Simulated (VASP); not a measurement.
## CoPtO2: pressure against volume, fitted and tested on a withheld row

System: CoPtO2, 2 Co, 2 Pt and 4 O in the cell, space group C2/m. From the study “CoPtO2: structure and properties in VASP”.

Method: LDA, DFT+U (Co d 5 eV), spin-polarised from an antiferromagnetic start; plane waves and PAW (Co, Pt, O) (VASP 6.6.1). Settings shared by all rows: PAW datasets (Co, Pt, O), PAW release LDA 64, 8×5×8 k-mesh, ENCUT 520 eV, ISMEAR 0, SIGMA 0.05 eV, starting moments 2.964 -2.964 0 0 -0.079 0.079 -0.079 0.079 μB. Each value belongs to the state of the run that gave it; which state is the ground state of this level was not settled, though the lowest energy at equal settings points to it. Only a few collinear orders were tried, on the cell as listed. No search among competing phases was made, and a listed structure need not be the one stable at ambient conditions. All values are for a static lattice at zero temperature.

Each row is one run; the cell is scaled evenly and the fractional positions agree within 0.0002.

Computed values, one withheld:

| volume (Å³/atom) | pressure (GPa) |
| --- | --- |
| 9.8625 | 13.08 |
| 10.072 | 7.05 |
| 10.282 | 1.66 |
| 10.492 | ? |
| 10.702 | -7.43 |
| 10.912 | -11.26 |
| 11.122 | -14.62 |

What pressure should the row at volume = 10.492 Å³/atom hold? Fit a suitable law to the other rows.

**Law.** The bulk modulus is B = −dP/d ln V, and it changes with volume, so the pressure is fitted as a parabola in u = ln(V/10.492). In symbols, P = c0 + c1 u + c2 u², with pressure in GPa.

**Fit.** Least squares on 6 rows gives c0 = -3.1569, c1 = -228.17 and c2 = 547.291.

| volume (Å³/atom) | u | computed | fit | computed − fit |
| --- | --- | --- | --- | --- |
| 9.8625 | -0.061873 | 13.08 | 13.056 | 0.024 |
| 10.072 | -0.040854 | 7.05 | 7.078 | -0.028 |
| 10.282 | -0.020218 | 1.66 | 1.680 | -0.020 |
| 10.702 | 0.019818 | -7.43 | -7.464 | 0.034 |
| 10.912 | 0.03925 | -11.26 | -11.269 | 0.009 |
| 11.122 | 0.058312 | -14.62 | -14.601 | -0.019 |

At V = 10.492, where u = 0, the slope gives B = −dP/d ln V = 228 GPa. The fit crosses zero pressure at u = -0.0134, V = 10.35 Å³/atom.

Shape and fractional positions are held, so this modulus can lie above that of a cell free to relax.

**Prediction.** At volume = 10.492 Å³/atom, u = 0, so the law predicts -3.157 GPa. The computed value is -3.14 GPa, 0.017 above the prediction (0.5 % of it). The row lies between fitted rows, so this is an interpolation. The miss is smaller than the rms residual of the fit, 0.024.

Wall times in the study that this comes from, which may hold more runs than are used here (VASP, SCF, LDA+U, spin-polarised, CoPtO2, 8 atoms, k-mesh 8×5×8, cutoff 520 eV): 7 runs, 91 s to 3.1 min each, on 8 MPI ranks of Intel Xeon 6975P-C (Granite Rapids), shared host.

[Hosts, paths, dates, database ids (printed as entryN), source tags and the programs' standing remarks are cut or masked in the printed files.]

[A measured line is paired with the nearest computed mode of its activity, which favours agreement.]

[In band tables of VASP the shares of atoms and orbitals are scaled to a sum of 1 inside the atoms' spheres.]
